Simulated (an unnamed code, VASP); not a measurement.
# Cross-check of HfS2 between VASP and the unnamed code, part 2 of 3

One calculation is typed for both programs; each brings its own data sets. How far apart do they land? The cell is taken from a series of runs on this material, whose earlier steps may have relaxed, scaled, displaced or heated it; both programs get it as it stands.

VASP 6.6.1 and the unnamed code.

So far: Set-up; the unnamed code: zone-centre phonons, LDA.

### Step 3. VASP: zone-centre phonons, LDA

Level of this step: LDA; plane waves and PAW (Hf_pv, S) (VASP).

The same cell, functional (in two slightly different forms) and mesh now go to VASP, with its own data sets.

Lines of VASP's logs that name or quote its potential files are left out.

Contents of INCAR:

```
SYSTEM = HfS2
PREC = Accurate
ENCUT = 500
EDIFF = 1E-08
NELM = 120
ISMEAR = 0
SIGMA = 0.01
LREAL = .FALSE.
ALGO = Normal
GGA = CA
NBANDS = 17
LASPH = .TRUE.
LORBIT = 11
LWAVE = .FALSE.
LCHARG = .FALSE.
ISIF = 2
IBRION = 8
LEPSILON = .TRUE.
GGA_COMPAT = .FALSE.
EFERMI = MIDGAP
KPAR = 2
```

Contents of POSCAR:

```
HfS2
1.0
    3.5644878869      0.0000000000      0.0000000000
   -1.7822439434      3.0869370616      0.0000000000
    0.0000000000      0.0000000000      5.7397845078
Hf S
1 2
Direct
    0.0000000000      0.0000000000      0.0000000000
    0.6666666667      0.3333333333      0.7484914653
    0.3333333333      0.6666666667      0.2515085347
```

Contents of KPOINTS:

```
Automatic mesh
0
Gamma
9 9 6
0 0 0
```

Potentials, in the order of the species: Hf_pv and S (LDA family, release 64).

On the command line:

```console
$ mpirun -np 2 vasp_std
```

The log of the run:

```text
[banner, memory and clock lines left out]
running    2 mpi-ranks, on    1 nodes
 distrk:  each k-point on    1 cores,    2 groups
 distr:  one band on    1 cores,    1 groups

 POSCAR found type information on POSCAR HfS
 POSCAR found :  2 types and       3 ions
 LDA part: xc-table for (Slater(with rela. corr.)+CA(PZ))
 , standard interpolation
 POSCAR, INCAR and KPOINTS ok, starting setup
 FFT: planning ... GRIDC
 FFT: planning ... GRID_SOFT
 FFT: planning ... GRID
 WAVECAR not read
 entering main loop
       N       E                     dE             d eps       ncg     rms          rms(c)
DAV:   1     0.874642866340E+02    0.87464E+02   -0.10887E+04  2108   0.112E+03
DAV:   2    -0.216302839763E+02   -0.10909E+03   -0.10643E+03  2808   0.240E+02
DAV:   3    -0.265147496428E+02   -0.48845E+01   -0.48707E+01  2822   0.446E+01
DAV:   4    -0.265694037215E+02   -0.54654E-01   -0.54632E-01  2914   0.550E+00
DAV:   5    -0.265704581761E+02   -0.10545E-02   -0.10543E-02  2941   0.702E-01    0.543E+01
DAV:   6    -0.250106439489E+02    0.15598E+01   -0.44478E+00  2466   0.101E+01    0.393E+01
DAV:   7    -0.249316846544E+02    0.78959E-01   -0.15063E+00  2826   0.709E+00    0.314E+00
DAV:   8    -0.248797496712E+02    0.51935E-01   -0.21296E-01  2513   0.275E+00    0.191E+00
DAV:   9    -0.248759364322E+02    0.38132E-02   -0.33632E-02  2764   0.106E+00    0.627E-01
DAV:  10    -0.248760902183E+02   -0.15379E-03   -0.29786E-03  2499   0.304E-01    0.260E-01
DAV:  11    -0.248761288707E+02   -0.38652E-04   -0.21916E-04  2876   0.950E-02    0.378E-01
DAV:  12    -0.248760865512E+02    0.42320E-04   -0.14272E-04  2434   0.683E-02    0.300E-02
DAV:  13    -0.248760874091E+02   -0.85797E-06   -0.10832E-05  2863   0.202E-02    0.448E-03
DAV:  14    -0.248760874165E+02   -0.73678E-08   -0.20410E-07  2789   0.307E-03    0.471E-03
DAV:  15    -0.248760874134E+02    0.31221E-08   -0.28949E-08  2651   0.111E-03
   1 F= -.24876087E+02 E0= -.24876087E+02  d E =0.000000E+00
 Linear response reoptimize wavefunctions to high precision
DAV:   1    -0.248760874134E+02    0.38654E-11   -0.63134E-09  2494   0.435E-04
DAV:   2    -0.248760874134E+02   -0.10004E-10   -0.12480E-10  1386   0.764E-05
 Linear response G [H, r] |phi>, progress :
  Direction:   1
       N       E                     dE             d eps       ncg     rms
RMM:   1    -0.741884758591E+02   -0.74188E+02    0.12847E+03  2636   0.219E+02
RMM:   2    -0.882629837551E+02   -0.14075E+02   -0.61850E+01  4156   0.371E+01
RMM:   3    -0.884271417328E+02   -0.16416E+00   -0.43659E+00  4358   0.969E+00
RMM:   4    -0.883963198380E+02    0.30822E-01   -0.31448E-01  4510   0.260E+00
RMM:   5    -0.883954683864E+02    0.85145E-03   -0.41342E-02  4783   0.734E-01
RMM:   6    -0.883954641953E+02    0.41911E-05   -0.38994E-03  4633   0.207E-01
RMM:   7    -0.883954866152E+02   -0.22420E-04   -0.35585E-04  4735   0.691E-02
RMM:   8    -0.883954883276E+02   -0.17124E-05   -0.48110E-06  4756   0.299E-02
RMM:   9    -0.883954811627E+02    0.71649E-05    0.41819E-04  4744   0.199E-02
RMM:  10    -0.883954737505E+02    0.74122E-05    0.12912E-04  4562   0.173E-02
RMM:  11    -0.883954707279E+02    0.30226E-05   -0.67567E-04  4544   0.167E-02
RMM:  12    -0.883954695069E+02    0.12211E-05    0.10472E-03  4414   0.165E-02
RMM:  13    -0.883954704950E+02   -0.98812E-06   -0.18574E-04  4293   0.165E-02
 Linear response G [H, r] |phi>, progress :
  Direction:   2
       N       E                     dE             d eps       ncg     rms
RMM:   1    -0.748670736316E+02   -0.74867E+02    0.12218E+03  2627   0.216E+02
RMM:   2    -0.896887778479E+02   -0.14822E+02   -0.58778E+01  4186   0.366E+01
RMM:   3    -0.898098679030E+02   -0.12109E+00   -0.40240E+00  4359   0.940E+00
RMM:   4    -0.897925121165E+02    0.17356E-01   -0.27209E-01  4537   0.247E+00
RMM:   5    -0.897929429206E+02   -0.43080E-03   -0.39334E-02  4774   0.713E-01
RMM:   6    -0.897930719448E+02   -0.12902E-03   -0.37471E-03  4600   0.203E-01
RMM:   7    -0.897931062455E+02   -0.34301E-04   -0.12381E-03  4704   0.642E-02
RMM:   8    -0.897931060114E+02    0.23407E-06   -0.16700E-04  4759   0.260E-02
RMM:   9    -0.897931067078E+02   -0.69635E-06   -0.36540E-04  4727   0.167E-02
RMM:  10    -0.897931058480E+02    0.85978E-06   -0.41620E-04  4609   0.144E-02
RMM:  11    -0.897931065166E+02   -0.66857E-06   -0.70077E-05  4537   0.138E-02
RMM:  12    -0.897931068838E+02   -0.36722E-06   -0.39021E-04  4470   0.137E-02
RMM:  13    -0.897931069074E+02   -0.23571E-07   -0.97808E-04  4280   0.137E-02
 Linear response G [H, r] |phi>, progress :
  Direction:   3
       N       E                     dE             d eps       ncg     rms
RMM:   1    -0.734024882472E+02   -0.73402E+02    0.12199E+03  2772   0.212E+02
RMM:   2    -0.885138689031E+02   -0.15111E+02   -0.52810E+01  4155   0.358E+01
RMM:   3    -0.888129039744E+02   -0.29904E+00   -0.44149E+00  4244   0.972E+00
[...]
RMM:  14    -0.996044815538E+00    0.22962E-06   -0.43299E-06  3810   0.964E-04    0.128E-04
RMM:  15    -0.996044547166E+00    0.26837E-06   -0.60655E-06  3179   0.911E-04    0.189E-05
RMM:  16    -0.996044474086E+00    0.73080E-07   -0.58942E-06  2528   0.895E-04    0.108E-05
RMM:  17    -0.996044550113E+00   -0.76027E-07   -0.53068E-06  2517   0.895E-04    0.274E-06
[...]
N       E                     dE             d eps       ncg     rms          rms(c)
RMM:   1    -0.249139197420E+00   -0.24914E+00    0.38098E+00  2399   0.118E+01
RMM:   2    -0.251607100031E+00   -0.24679E-02   -0.39587E-02  3277   0.129E+00    0.549E-01
RMM:   3    -0.250593453363E+00    0.10136E-02   -0.21092E-03  4031   0.226E-01    0.239E-01
RMM:   4    -0.250054002738E+00    0.53945E-03   -0.22694E-04  4361   0.765E-02    0.170E-01
RMM:   5    -0.249603105690E+00    0.45090E-03   -0.13650E-04  4429   0.593E-02    0.223E-02
RMM:   6    -0.249599108425E+00    0.39973E-05   -0.20773E-05  4671   0.165E-02    0.121E-02
RMM:   7    -0.249642560149E+00   -0.43452E-04   -0.22157E-06  4298   0.999E-03    0.750E-03
RMM:   8    -0.249631846470E+00    0.10714E-04    0.16076E-07  4313   0.414E-03    0.531E-03
RMM:   9    -0.249632388737E+00   -0.54227E-06    0.60941E-06  4975   0.137E-03    0.321E-03
RMM:  10    -0.249634434992E+00   -0.20463E-05    0.52970E-06  4309   0.986E-04    0.307E-04
RMM:  11    -0.249634041512E+00    0.39348E-06    0.35909E-06  4685   0.584E-04    0.276E-04
RMM:  12    -0.249633899424E+00    0.14209E-06    0.23046E-06  4921   0.447E-04    0.501E-05
RMM:  13    -0.249633876965E+00    0.22459E-07    0.63719E-07  5114   0.396E-04    0.252E-05
RMM:  14    -0.249633843353E+00    0.33613E-07    0.14547E-06  5000   0.378E-04    0.890E-06
[...]
RMM:  28    -0.249633838363E+00   -0.14819E-08   -0.10128E-06  4301   0.361E-04    0.687E-07
RMM:  29    -0.249633837618E+00    0.74556E-09   -0.36174E-07  4292   0.361E-04    0.812E-07
RMM:  30    -0.249633838814E+00   -0.11967E-08   -0.44532E-07  4311   0.361E-04    0.778E-07
RMM:  31    -0.249633836886E+00    0.19284E-08    0.62185E-07  4280   0.361E-04    0.676E-07
RMM:  32    -0.249633838188E+00   -0.13015E-08   -0.93277E-07  4279   0.361E-04    0.586E-07
RMM:  33    -0.249633836928E+00    0.12592E-08   -0.48654E-07  4296   0.361E-04    0.874E-07
RMM:  34    -0.249633839030E+00   -0.21014E-08   -0.56860E-07  4285   0.361E-04    0.721E-07
RMM:  35    -0.249633836028E+00    0.30021E-08    0.37188E-08  4292   0.361E-04    0.105E-06
 first order change of Fermi-energy  -0.35657E-04
 force on displaced ion       1 direction 3 :  -0.000   0.000 -16.277
 Born effective charge ion    1 direction 3 :   0.000   0.000   2.080
 Linear response progress:
  Degree of freedom:   3/  4
       N       E                     dE             d eps       ncg     rms          rms(c)
RMM:   1    -0.101538774498E+00   -0.10154E+00    0.26565E-02 20446   0.193E+00
RMM:   2    -0.102684111856E+00   -0.11453E-02   -0.25642E-03 13796   0.325E-01    0.506E-01
RMM:   3    -0.103047265765E+00   -0.36315E-03   -0.39829E-04 14037   0.103E-01    0.292E-01
RMM:   4    -0.103677828980E+00   -0.63056E-03   -0.32623E-04 14144   0.890E-02    0.274E-02
RMM:   5    -0.103506726492E+00    0.17110E-03   -0.20335E-05 14705   0.237E-02    0.124E-02
RMM:   6    -0.103493646327E+00    0.13080E-04   -0.12640E-06 15482   0.587E-03    0.656E-03
RMM:   7    -0.103519151027E+00   -0.25505E-04   -0.61170E-07 14795   0.337E-03    0.176E-03
RMM:   8    -0.103506644255E+00    0.12507E-04   -0.23117E-07 14176   0.168E-03    0.688E-04
RMM:   9    -0.103510407768E+00   -0.37635E-05   -0.12157E-07 15602   0.727E-04    0.155E-04
RMM:  10    -0.103510227139E+00    0.18063E-06    0.19695E-08 17134   0.433E-04    0.443E-05
RMM:  11    -0.103510172183E+00    0.54957E-07   -0.27330E-07 17466   0.387E-04    0.269E-05
RMM:  12    -0.103510208359E+00   -0.36176E-07   -0.22369E-07 18155   0.371E-04    0.146E-05
RMM:  13    -0.103510242940E+00   -0.34582E-07   -0.22708E-07 17845   0.367E-04    0.173E-05
RMM:  14    -0.103510256636E+00   -0.13696E-07   -0.22875E-07 17774   0.366E-04    0.112E-05
RMM:  15    -0.103510254136E+00    0.24999E-08   -0.23893E-07 15974   0.365E-04    0.560E-06
RMM:  16    -0.103510251886E+00    0.22499E-08   -0.25587E-07 15674   0.365E-04    0.270E-06
RMM:  17    -0.103510250901E+00    0.98554E-09   -0.25578E-07 15768   0.365E-04    0.799E-07
RMM:  18    -0.103510250803E+00    0.97606E-10   -0.25393E-07 15602   0.365E-04    0.523E-07
RMM:  19    -0.103510250822E+00   -0.18434E-10   -0.25350E-07 15743   0.365E-04    0.532E-07
RMM:  20    -0.103510250748E+00    0.73325E-10   -0.25378E-07 15741   0.365E-04    0.509E-07
RMM:  21    -0.103510250772E+00   -0.23160E-10   -0.25476E-07 15839   0.365E-04    0.484E-07
 first order change of Fermi-energy  -0.26065E-04
 force on displaced ion       2 direction 1 :  -5.038  -0.000  -0.001
 Born effective charge ion    2 direction 1 :  -3.582  -0.000   0.000
 Linear response progress:
  Degree of freedom:   4/  4
       N       E                     dE             d eps       ncg     rms          rms(c)
RMM:   1    -0.123717068194E+00   -0.12372E+00    0.33838E-02  5064   0.192E+00
RMM:   2    -0.123442919297E+00    0.27415E-03   -0.27762E-03  3445   0.332E-01    0.635E-01
RMM:   3    -0.123635489307E+00   -0.19257E-03   -0.68215E-04  3553   0.104E-01    0.336E-01
RMM:   4    -0.123897627432E+00   -0.26214E-03   -0.13404E-04  3674   0.488E-02    0.798E-02
RMM:   5    -0.123914780906E+00   -0.17153E-04   -0.10720E-05  3771   0.157E-02    0.135E-02
RMM:   6    -0.123882776130E+00    0.32005E-04   -0.39007E-06  3590   0.566E-03    0.735E-03
RMM:   7    -0.123877488362E+00    0.52878E-05   -0.17720E-06  3865   0.242E-03    0.207E-03
RMM:   8    -0.123885989754E+00   -0.85014E-05   -0.18680E-08  3610   0.124E-03    0.563E-04
RMM:   9    -0.123885756879E+00    0.23288E-06   -0.20563E-08  4112   0.537E-04    0.353E-04
RMM:  10    -0.123884923373E+00    0.83351E-06   -0.30195E-07  3977   0.444E-04    0.961E-05
RMM:  11    -0.123885098785E+00   -0.17541E-06   -0.49620E-07  4191   0.375E-04    0.344E-05
RMM:  12    -0.123885133227E+00   -0.34442E-07   -0.41590E-07  4368   0.356E-04    0.131E-05
RMM:  13    -0.123885144431E+00   -0.11205E-07   -0.48924E-07  4598   0.352E-04    0.345E-06
RMM:  14    -0.123885155297E+00   -0.10866E-07   -0.44215E-07  4372   0.350E-04    0.180E-06
RMM:  15    -0.123885152185E+00    0.31123E-08   -0.48601E-07  3832   0.350E-04    0.593E-07
RMM:  16    -0.123885152374E+00   -0.18949E-09   -0.46429E-07  3682   0.350E-04    0.308E-07
RMM:  17    -0.123885151725E+00    0.64972E-09   -0.55940E-07  3694   0.350E-04    0.847E-08
 first order change of Fermi-energy  -0.15788E+00
 force on displaced ion       2 direction 3 :  -0.000   0.000 -10.497
 Born effective charge ion    2 direction 3 :   0.000   0.000  -1.040
 Born effective charges drift removed
 Linear response finished
```

Hardware: 2 MPI ranks of Intel Xeon Platinum 8259CL at 2.50GHz (Skylake/Cascade Lake), shared host.

(Continued in part 3 of 3.)

[Lines on the potential files, build, host, timing and source positions are cut from VASP's logs without a mark.]

[Logs are printed without paths, hosts, clocks, repeated set-up lines and the standing remarks that a program may print on its own settings, such as how far it seeks lower states.]

[Hosts, paths, dates, database ids (printed as entryN), source tags and the programs' standing remarks are cut or masked in the printed files.]

[VASP runs that did not converge can be left out without a line of their own.]
